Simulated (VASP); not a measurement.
Calculation: LDA (Ceperley-Alder, Perdew-Zunger), VASP's LDA PAW potentials (set 64) (plane waves; VASP 6.6.1). For the first row: Settings: 520 eV cut-off, 7×7×7 Γ-centred mesh, Gaussian smearing of 0.050 eV, potentials Rb_sv Br.

```csv
system,energy (eV/atom)
RbBr (rock salt),-3.3595
Rb atom,-0.1403
Br atom,-0.1567
```

Atoms are spin-polarised in a large box without symmetry, with the spin fixed by Hund's rule, and may not be in the lowest state of each functional; no zero-point energy is added.

Q: What is the cohesive energy per atom of RbBr?

A: The references average (1×(-0.1403) + 1×(-0.1567))/2 = -0.1485 eV, so the cohesive energy is -0.1485 − (-3.3595) = 3.211 eV/atom. Measured: 3.061 eV/atom at 0 K (as given by Klaus Doll et al., Physical review. B, Condensed matter (1998), arXiv:cond-mat/9801031; zero-point energy (Debye) added).
